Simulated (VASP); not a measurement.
# Ta2O5 (Pmm2) in VASP: notebook

Runs on Ta2O5. Level: PBEsol. Tasks: single point.

Everything below comes from runs of VASP 6.6.1. Logs are shortened: lines on timing, memory, paths and dates and some standing lists are left out, and cuts for length are marked.

## 1. The cell of the first run

It takes space group Pmm2 (No. 25, orthorhombic). The conventional cell has a = 3.670 Å, b = 6.433 Å, c = 3.859 Å, α = 90.00°, β = 90.00°, γ = 90.00°. Within 2.5 Å of Ta (site symmetry mm2) lie 6 O at 1.88 to 2.17 Å. Ta (site symmetry mm2) has 6 O at 1.84 to 2.06 Å within 2.4 Å. Within 2.5 Å of O (site symmetry mm2) lie 2 Ta at 1.88 to 1.98 Å. O (site symmetry m) has 3 Ta at 2.06 to 2.17 Å and 9 O at 2.31 to 2.91 Å within 3.0 Å. Within 2.5 Å of O (site symmetry mm2) lie 2 Ta at 1.92 to 1.94 Å. O (site symmetry mm2) has 2 Ta at 1.84 Å within 2.4 Å.

## 2. Single point, PBEsol (atoms displaced along a vibrational mode)

Input file INCAR:

```
SYSTEM = Ta2O5
ALGO = Normal ; EDIFF = 1E-7
ENCUT = 520 ; GGA = PS
ISIF = 2 ; ISMEAR = 0
LASPH = .True. ; LCHARG = .False.
LREAL = .False. ; LWAVE = .False.
NBANDS = 35 ; NELM = 100
PREC = Accurate ; SIGMA = 0.03
```

Input file KPOINTS:

```
k-points
0
Gamma
  10 10 6
  0 0 0
```

Input file POSCAR:

```
Ta2O5
1.0
    3.6699850903      0.0000000000      0.0000000000
    0.0000000000      3.8590866944      0.0000000000
    0.0000000000      0.0000000000      6.4334823743
Ta O
2 5
Direct
    0.5000000000     -0.0012864746      0.5000000000
    0.0000000000     -0.0011417701      0.0000000000
    0.5000000000      0.5116607901      0.5000000000
    0.0000000000      0.0094976412      0.6792500376
    0.0000000000      0.5007915617      0.0000000000
    0.5000000000     -0.0039843090      0.0000000000
    0.0000000000      0.0094976412      0.3207499624
```

Potentials or basis: VASP PAW PBE potentials, release 64 (Ta_pv, O).

Launch:

```bash
$ cat potpaw_PBE.64/Ta_pv/POTCAR potpaw_PBE.64/O/POTCAR > POTCAR
$ mpirun -np 1 vasp_std > vasp.out
```

OUTCAR:

```text
SYSTEM = Ta2O5
   EDIFF = 1E-7
   ENCUT = 520
   GGA = PS
   ISIF = 2
   ISMEAR = 0
   LASPH = .True.
   LREAL = .False.
   NELM = 100
   PREC = Accurate

 ion  position               nearest neighbor table
   1  0.500  0.999  0.500-   3 1.88   3 1.98   4 2.17   7 2.17   4 2.17   7 2.17
   2  0.000  0.999  0.000-   6 1.84   6 1.84   5 1.92   5 1.94   7 2.06   4 2.06
   3  0.500  0.512  0.500-   1 1.88   1 1.98
   4  0.000  0.009  0.679-   2 2.06   1 2.17   1 2.17
   5  0.000  0.501  0.000-   2 1.92   2 1.94
   6  0.500  0.996  0.000-   2 1.84   2 1.84
   7  0.000  0.009  0.321-   2 2.06   1 2.17   1 2.17

  LATTYP: Found a simple orthorhombic cell.
 ALAT       =     3.6699850903
 B/A-ratio  =     1.0515265320
 C/A-ratio  =     1.7529995943

  Lattice vectors:

 A1 = (   3.6699850903,   0.0000000000,   0.0000000000)
 A2 = (   0.0000000000,   3.8590866944,   0.0000000000)
 A3 = (   0.0000000000,   0.0000000000,   6.4334823743)

Analysis of symmetry for initial positions (statically):
=====================================================================
 Subroutine PRICEL returns:
 Original cell was already a primitive cell.

 Routine SETGRP: Setting up the symmetry group for a
 simple orthorhombic supercell.

 Subroutine GETGRP returns: Found  4 space group operations
 (whereof  4 operations were pure point group operations)
 out of a pool of  8 trial point group operations.

The static configuration has the point symmetry C_2v.

Analysis of symmetry for dynamics (positions and initial velocities):
=====================================================================
 Subroutine PRICEL returns:
 Original cell was already a primitive cell.

 Routine SETGRP: Setting up the symmetry group for a
 simple orthorhombic supercell.

 Subroutine GETGRP returns: Found  4 space group operations
 (whereof  4 operations were pure point group operations)
 out of a pool of  8 trial point group operations.

The dynamic configuration has the point symmetry C_2v.

 Subroutine INISYM returns: Found  4 space group operations
 (whereof  4 operations are pure point group operations),
 and found     1 'primitive' translations

----------------------------------------------------------------------------------------

                                     Primitive cell

  volume of cell :      91.1161

  direct lattice vectors                    reciprocal lattice vectors
     3.669985090  0.000000000  0.000000000     0.272480671  0.000000000  0.000000000
     0.000000000  3.859086694  0.000000000     0.000000000  0.259128669  0.000000000
     0.000000000  0.000000000  6.433482374     0.000000000  0.000000000  0.155436814

  length of vectors
     3.669985090  3.859086694  6.433482374     0.272480671  0.259128669  0.155436814

  position of ions in fractional coordinates (direct lattice)
     0.500000000  0.998713525  0.500000000
     0.000000000  0.998858230  0.000000000
     0.500000000  0.511660790  0.500000000
     0.000000000  0.009497641  0.679250038
     0.000000000  0.500791562  0.000000000
     0.500000000  0.996015691  0.000000000
     0.000000000  0.009497641  0.320749962

  ion indices of the primitive-cell ions
   primitive index   ion index
                 1           1
                 2           2
                 3           3
                 4           4
                 5           5
                 6           6
                 7           7

----------------------------------------------------------------------------------------

 KPOINTS: k-points

Automatic generation of k-mesh.
 Grid dimensions read from file:
 generate k-points for:   10   10    6

 Generating k-lattice:

  Cartesian coordinates                     Fractional coordinates (reciprocal lattice)
     0.027248067  0.000000000  0.000000000     0.100000000  0.000000000  0.000000000
     0.000000000  0.025912867  0.000000000     0.000000000  0.100000000  0.000000000
     0.000000000  0.000000000  0.025906136     0.000000000  0.000000000  0.166666667

  Length of vectors
     0.027248067  0.025912867  0.025906136

  Shift w.r.t. Gamma in fractional coordinates (k-lattice)
     0.000000000  0.000000000  0.000000000

 Subroutine IBZKPT returns following result:
 ===========================================

 Found    144 irreducible k-points:

 Following reciprocal coordinates:
            Coordinates               Weight
  0.000000  0.000000  0.000000      1.000000
  0.100000  0.000000  0.000000      2.000000
  0.200000  0.000000  0.000000      2.000000
  0.300000  0.000000  0.000000      2.000000
  0.400000  0.000000  0.000000      2.000000
  0.500000  0.000000  0.000000      1.000000
[... 16 lines left out ...]
  0.400000  0.300000  0.000000      4.000000
  0.500000  0.300000  0.000000      2.000000
 [... further k-points ...]
   k-points           NKPTS =    144   k-points in BZ     NKDIM =    144   number of bands    NBANDS=     35
   number of dos      NEDOS =    301   number of ions     NIONS =      7
   total plane-waves  NPLWV =  40320
   dimension x,y,z NGX =    28 NGY =   30 NGZ =   48
   dimension x,y,z NGXF=    56 NGYF=   60 NGZF=   96
   ions per type =               2   5
   NGX,Y,Z   is equivalent  to a cutoff of  12.68, 12.92, 12.40 a.u.
   NGXF,Y,Z  is equivalent  to a cutoff of  25.37, 25.85, 24.81 a.u.
 SYSTEM =  Ta2O5
   PREC   = accura    normal or accurate (medium, high low for compatibility)
   ISTART =      0    job   : 0-new  1-cont  2-samecut
   ICHARG =      2    charge: 1-file 2-atom 10-const
   ISPIN  =      1    spin polarized calculation?
   LNONCOLLINEAR =      F non collinear calculations
   LSORBIT =      F    spin-orbit coupling
   LASPH  =      T    aspherical Exc in radial PAW
   ENCUT  =  520.0 eV  38.22 Ry    6.18 a.u.   6.82  7.18 11.96*2*pi/ulx,y,z
   NELM   =    100;   NELMIN=  2; NELMDL= -5     # of ELM steps
   EDIFF  = 0.1E-06   stopping-criterion for ELM
   LREAL  =      F    real-space projection
   EDIFFG = 0.1E-05   stopping-criterion for IOM
   NSW    =      0    number of steps for IOM
   IBRION =     -1    ionic relax: 0-MD 1-quasi-New 2-CG
   NFREE  =      0    steps in history (QN), initial steepest desc. (CG)
   ISIF   =      2    stress and relaxation
   ISYM   =      2    0-nonsym 1-usesym 2-fastsym
   POTIM  = 0.5000    time-step for ionic-motion
   TEBEG  =    0.0;   TEEND  =   0.0 temperature during run
   PSTRESS=    0.0 pullay stress
   NELECT =      52.0000    total number of electrons
   NUPDOWN=      -1.0000    fix difference up-down
   EMIN   =  10.00;   EMAX   =-10.00  energy-range for DOS
   EFERMI =   0.00;   METHOD = LEGACY
   ISMEAR =     0;   SIGMA  =   0.03  broadening in eV -4-tet -1-fermi 0-gaus
   EFERMI_NEDOS =   21; number of points for ismear=-14 and -15
   IALGO  =     38    algorithm
   IMIX   =      4    mixing-type and parameters
     AMIX     =   0.40;   BMIX     =  1.00
     AMIX_MAG =   1.60;   BMIX_MAG =  1.00
  volume/ion in A,a.u.               =      13.02        87.84
  Fermi-wavevector in a.u.,A,eV,Ry     =   1.357931  2.566117 25.088816  1.843976
  Thomas-Fermi vector in A             =   2.484807
   LORBIT       =      0    0 simple, 1 ext, 2 COOP (PROOUT), +10 PAW based schemes
   GGA     = PS    functional components
   LHFCALC =     F    Hartree Fock is set to
   AEXX    =    0.0000 exact exchange contribution
   IVDW    =     0    specifies the selected vdW correction
   LEPSILON=     F    determine dielectric tensor
   LRPA    =     F    only Hartree local field effects (RPA)
 non-spin polarized calculation
 Gauss-broadening in eV      SIGMA  =   0.03
  energy-cutoff  :      520.00
  volume of cell :       91.12
 maximum number of plane-waves:      2486
 NGX is ok and might be reduce to    28
   NGX = 13   NGY = 15   NGZ = 23

 number of electron      51.9999992 magnetization

 Free energy of the ion-electron system (eV)
  ---------------------------------------------------
  ext. energy  EPLUGINS =         0.00000000
  ---------------------------------------------------
  free energy    TOTEN  =       -68.86999902 eV

  energy without entropy =      -68.86999902  energy(sigma->0) =      -68.86999902

 E-fermi :   2.4589     XC(G=0): -10.6677

 val. band max:        2.3033210086   @ k =   0.5000   0.5000   0.5000
 cond. band min:       2.6252386845   @ k =   0.5000   0.0000   0.0000
 fundamental gap:      0.3219176759
 Fermi energy:         2.4589357393

 k-point     1 :       0.0000    0.0000    0.0000
  band No.  band energies     occupation
      1     -34.3637      2.00000
      2     -34.0898      2.00000
      3     -33.9586      2.00000
      4     -32.1820      2.00000
      5     -32.0411      2.00000
      6     -31.8077      2.00000
[... 27 lines left out ...]
     34       8.3658      0.00000
     35       8.7534      0.00000

 k-point     2 :       0.1000    0.0000    0.0000
  band No.  band energies     occupation
      1     -34.3619      2.00000
      2     -34.0893      2.00000
      3     -33.9696      2.00000
      4     -32.2073      2.00000
      5     -32.0401      2.00000
      6     -31.8066      2.00000
[... 27 lines left out ...]
     34       8.3867      0.00000
     35       8.4083      0.00000

 k-point     3 :       0.2000    0.0000    0.0000
  band No.  band energies     occupation
      1     -34.3571      2.00000
      2     -34.0880      2.00000
      3     -33.9982      2.00000
      4     -32.2725      2.00000
      5     -32.0377      2.00000
      6     -31.8038      2.00000
[... 27 lines left out ...]
     34       7.6567      0.00000
     35       8.5641      0.00000
[... 723 lines left out ...]
 k-point    23 :       0.4000    0.3000    0.0000
  band No.  band energies     occupation
      1     -34.3432      2.00000
      2     -34.1628      2.00000
      3     -34.0581      2.00000
      4     -32.4097      2.00000
      5     -32.0287      2.00000
      6     -31.8832      2.00000
[... 27 lines left out ...]
     34       9.5626      0.00000
     35      10.5327      0.00000

 k-point    24 :       0.5000    0.3000    0.0000
  band No.  band energies     occupation
      1     -34.3414      2.00000
      2     -34.1623      2.00000
      3     -34.0687      2.00000
      4     -32.4331      2.00000
      5     -32.0278      2.00000
      6     -31.8820      2.00000
[... 27 lines left out ...]
     34      10.0383      0.00000
     35      10.3582      0.00000

 [... further k-points ...]

------------------------ aborting loop because EDIFF is reached ----------------------------------------

  FORCE on cell =-STRESS in cart. coord.  units (eV):
  Direction    XX          YY          ZZ          XY          YZ          ZX
  --------------------------------------------------------------------------------------
  -------------------------------------------------------------------------------------
  Total        0.6812915      1.1413003      0.1166634      0.0000000      0.0000000      0.0000000
  in kB       11.9797735     20.0685309      2.0513998      0.0000000      0.0000000      0.0000000
  external PRESSURE =      11.3665681 kB  Pullay stress =       0.0000000 kB

 VOLUME and BASIS-vectors are now :
 -----------------------------------------------------------------------------
  energy-cutoff  :      520.00
  volume of cell :       91.12
      direct lattice vectors                 reciprocal lattice vectors
     3.669985090  0.000000000  0.000000000     0.272480671  0.000000000  0.000000000
     0.000000000  3.859086694  0.000000000     0.000000000  0.259128669  0.000000000
     0.000000000  0.000000000  6.433482374     0.000000000  0.000000000  0.155436814

 POSITION                                       TOTAL-FORCE (eV/Angst)
 -----------------------------------------------------------------------------------
      1.83499      3.85412      3.21674         0.000000      0.192679      0.000000
      0.00000      3.85468      0.00000         0.000000      0.081393      0.000000
      1.83499      1.97454      3.21674         0.000000     -0.172774      0.000000
      0.00000      0.03665      4.36994         0.000000     -0.053348      0.002073
      0.00000      1.93260      0.00000         0.000000     -0.016165      0.000000
      1.83499      3.84371      0.00000         0.000000      0.021564      0.000000
      0.00000      0.03665      2.06354         0.000000     -0.053348     -0.002073
 -----------------------------------------------------------------------------------
    total drift:                                0.000000      0.000629     -0.000003

  FREE ENERGIE OF THE ION-ELECTRON SYSTEM (eV)
  ---------------------------------------------------
  free  energy   TOTEN  =       -68.8699990228 eV

  energy  without entropy=      -68.8699990228  energy(sigma->0) =      -68.86999902
```

It took 13 min on 1 thread of Oxide Virtual Turin-like, shared host; peak memory 0.41 GiB.

Results:

| Item | Value |
| --- | --- |
| Free energy | -68.8700 eV |
| Pressure | 1.1 GPa |
| Largest force | 0.193 eV/Å |
| Band gap on the k mesh | 0.32 eV (least direct gap 0.48 eV) |

Forces on the atoms (eV/Å):
```
Ta   0.000  0.193  0.000
Ta   0.000  0.081  0.000
O    0.000 -0.173  0.000
O    0.000 -0.053  0.002
O    0.000 -0.016  0.000
O    0.000  0.022  0.000
O    0.000 -0.053 -0.002
```

Stress tensor (GPa, compression positive):
```
1.20 0.00 0.00
0.00 2.01 0.00
0.00 0.00 0.21
```

Levels at points of the mesh, in eV from the valence-band top:
```
           k point  band 22  band 23  band 24  band 25  band 26  band 27  band 28  band 29  band 30  band 31
(0.00, 0.00, 0.00)    -1.93    -1.69    -1.05    -0.87    -0.73     0.37     0.88     1.23     2.02     2.27
(0.50, 0.00, 0.00)    -2.53    -2.16    -1.69    -1.31    -1.29     0.32     0.41     2.39     3.25     3.47
(0.00, 0.50, 0.00)    -2.72    -2.51    -1.65    -1.44    -0.89     0.62     2.09     3.92     3.94     5.46
(0.50, 0.50, 0.00)    -2.44    -2.33    -1.63    -1.04     0.00     0.48     3.46     3.53     4.40     5.87
(0.00, 0.00, 0.50)    -2.26    -2.04    -1.43    -0.90    -0.73     0.88     1.08     1.52     2.25     2.68
(0.50, 0.00, 0.50)    -2.60    -2.23    -1.62    -1.33    -1.13     0.37     0.77     1.48     3.15     3.86
(0.00, 0.50, 0.50)    -2.73    -2.63    -1.70    -1.68    -1.58     1.27     2.72     3.93     3.95     5.45
(0.50, 0.50, 0.50)    -3.62    -3.36    -2.40    -0.96     0.00     0.86     3.24     3.57     4.34     5.71
```

Caveat: the cell differs from its parent crystal (atoms displaced along a vibrational mode); the PAW data sets were made with another functional, which shifts forces and pressure a little; spin-orbit coupling is left out, which moves the levels of the heavy elements. A k mesh can miss the band edges.

## 3. Single point, PBEsol (atoms displaced along a vibrational mode)

Input file INCAR:

```
ALGO = Normal
EDIFF = 1E-6
ENCUT = 520
GGA = PS
ISIF = 2
ISMEAR = 0
LASPH = True
LCHARG = False
LREAL = False
LWAVE = False
NBANDS = 35
NELM = 100
PREC = Accurate
SIGMA = 0.03
```

Input file KPOINTS:

```
k-points
0
Gamma
  10 10 6
```

Input file POSCAR:

```
Ta2O5
1.0
    3.6699850903      0.0000000000      0.0000000000
    0.0000000000      3.8590866944      0.0000000000
    0.0000000000      0.0000000000      6.4334823743
Ta O
2 5
Direct
    0.5000000000     -0.0004288249      0.5000000000
    0.0000000000     -0.0003805900      0.0000000000
    0.5000000000      0.5038869300      0.5000000000
    0.0000000000      0.0031658804      0.6792500376
    0.0000000000      0.5002638539      0.0000000000
    0.5000000000     -0.0013281030      0.0000000000
    0.0000000000      0.0031658804      0.3207499624
```

Potentials or basis: VASP PAW PBE potentials, release 64 (Ta_pv, O).

Launch:

```bash
$ cat potpaw_PBE.64/Ta_pv/POTCAR potpaw_PBE.64/O/POTCAR > POTCAR
$ mpirun -np 1 vasp_std > vasp.out
```

It took 12 min on 1 thread of Oxide Virtual Turin-like, shared host; peak memory 0.41 GiB.

It converged, with:

```
Free energy            : -68.8755 eV
Pressure               : 0.9 GPa
Largest force          : 0.049 eV/Å
Band gap on the k mesh : 0.27 eV (least direct gap 0.47 eV)
```

Forces in eV/Å, atoms in the order of the input:
```
Ta   0.000  0.049  0.000
Ta   0.000  0.027  0.000
O    0.000 -0.045  0.000
O    0.000 -0.017 -0.005
O    0.000 -0.005  0.000
O    0.000  0.007  0.000
O    0.000 -0.017  0.005
```

Stress tensor (GPa, compression positive):
```
1.19 0.00 0.00
0.00 1.33 0.00
0.00 0.00 0.25
```

Levels at points of the mesh, in eV from the valence-band top:
| k point | band 24 | band 25 | band 26 | band 27 | band 28 | band 29 |
| --- | --- | --- | --- | --- | --- | --- |
| (0.00, 0.00, 0.00) | -1.04 | -0.87 | -0.72 | 0.36 | 0.83 | 1.20 |
| (0.50, 0.00, 0.00) | -1.70 | -1.31 | -1.29 | 0.27 | 0.40 | 2.37 |
| (0.00, 0.50, 0.00) | -1.65 | -1.45 | -0.89 | 0.61 | 2.09 | 3.90 |
| (0.50, 0.50, 0.00) | -1.61 | -1.04 | 0.00 | 0.47 | 3.45 | 3.52 |
| (0.00, 0.00, 0.50) | -1.43 | -0.90 | -0.73 | 0.84 | 1.07 | 1.50 |
| (0.50, 0.00, 0.50) | -1.61 | -1.33 | -1.13 | 0.32 | 0.77 | 1.46 |
| (0.00, 0.50, 0.50) | -1.70 | -1.67 | -1.58 | 1.26 | 2.72 | 3.90 |
| (0.50, 0.50, 0.50) | -2.40 | -0.95 | 0.00 | 0.85 | 3.23 | 3.55 |

Caveat: the cell differs from its parent crystal (atoms displaced along a vibrational mode); the PAW data sets were made with another functional, which shifts forces and pressure a little; spin-orbit coupling is left out, which moves the levels of the heavy elements. A k mesh can miss the band edges.
